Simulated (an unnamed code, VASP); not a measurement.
## BaAlSiH: VASP beside the unnamed code

File INCAR:

```
PREC = Accurate ; ENCUT = 520
EDIFF = 1E-6 ; ISMEAR = 0
SIGMA = 0.05 ; LREAL = F
LASPH = T ; NELM = 100
ALGO = Normal ; ISIF = 2
LWAVE = F ; LCHARG = F
GGA = CA ; NBANDS = 17
```

KPOINTS

```
regular mesh
0
Gamma
  9 9 6
```

File POSCAR:

```
BaAlSiH
1.0
    4.8218281164      0.0000000000      0.0000000000
   -2.4109140582      4.1758256415      0.0000000000
    0.0000000000      0.0000000000      5.2625520000
Ba Al Si H
1 1 1 1
Direct
    1.0000000000      0.0000000000      0.0004360000
    0.6666666667      0.3333333333      0.4652480000
    0.3333333333      0.6666666667      0.5423070000
    0.6666666667      0.3333333333      0.1349100000
```

Input for the unnamed code:

```yaml
crystal:
  lattice:
    - [4.8218281164, 0.0, 0.0]
    - [-2.4109140582, 4.1758256415, 0.0]
    - [0.0, 0.0, 5.262552]
  atoms:
    - { symbol: Ba, position: [1.0, 0.0, 0.000436] }
    - { symbol: Al, position: [0.6666666667, 0.3333333333, 0.465248] }
    - { symbol: Si, position: [0.3333333333, 0.6666666667, 0.542307] }
    - { symbol: H, position: [0.6666666667, 0.3333333333, 0.13491] }
basis:
  ecutwfc: 420
kpoints:
  mp_grid: { grid: [9, 9, 6] }
hamiltonian:
  xc: lda
scf:
  occupations: { method: gaussian, width: 0.05 }
output:
  forces: true
  stress: true
  eigenvalues: true
```

Change from the starting cell: strain +0.1125 x Voigt [1, 1, 0, 0, 0, 0], atoms carried along.

Alike in both runs: task single point; functional LDA; k mesh 9 × 9 × 6; occupations gaussian, width 0.05 eV; no spin polarisation.

```csv
,VASP,unnamed code
version,VASP 6.6.1,unnamed code
potentials or method,"VASP PAW LDA potentials, release 64 (Ba_sv, Al, Si, H)","scalar-relativistic, plane waves, PAW"
plane-wave cutoff (eV),520,420
valence electrons in the cell,18,18
```

|  | VASP | unnamed code | unnamed code less VASP |
| --- | --- | --- | --- |
| gap on the k mesh at the Fermi level (eV) | 0.19 | 0.20 | +0.010 |
| least direct gap on the mesh (eV) | 0.51 | 0.50 | -0.012 |
| pressure (GPa) | -9.4 | -9.6 | -0.17 |
| largest component of the traceless stress (GPa) | 4.39 | 4.39 | -0.001 |
| rms of the force components (eV/Å) | 0.024 | 0.029 | +0.0047 |

Atom by atom the forces differ by 0.007 eV/Å (rms over components).

Caveats: spin-orbit coupling is left out, which moves the levels of the heavy elements; an odd mesh through Γ misses points on the zone boundary, where band edges often lie.
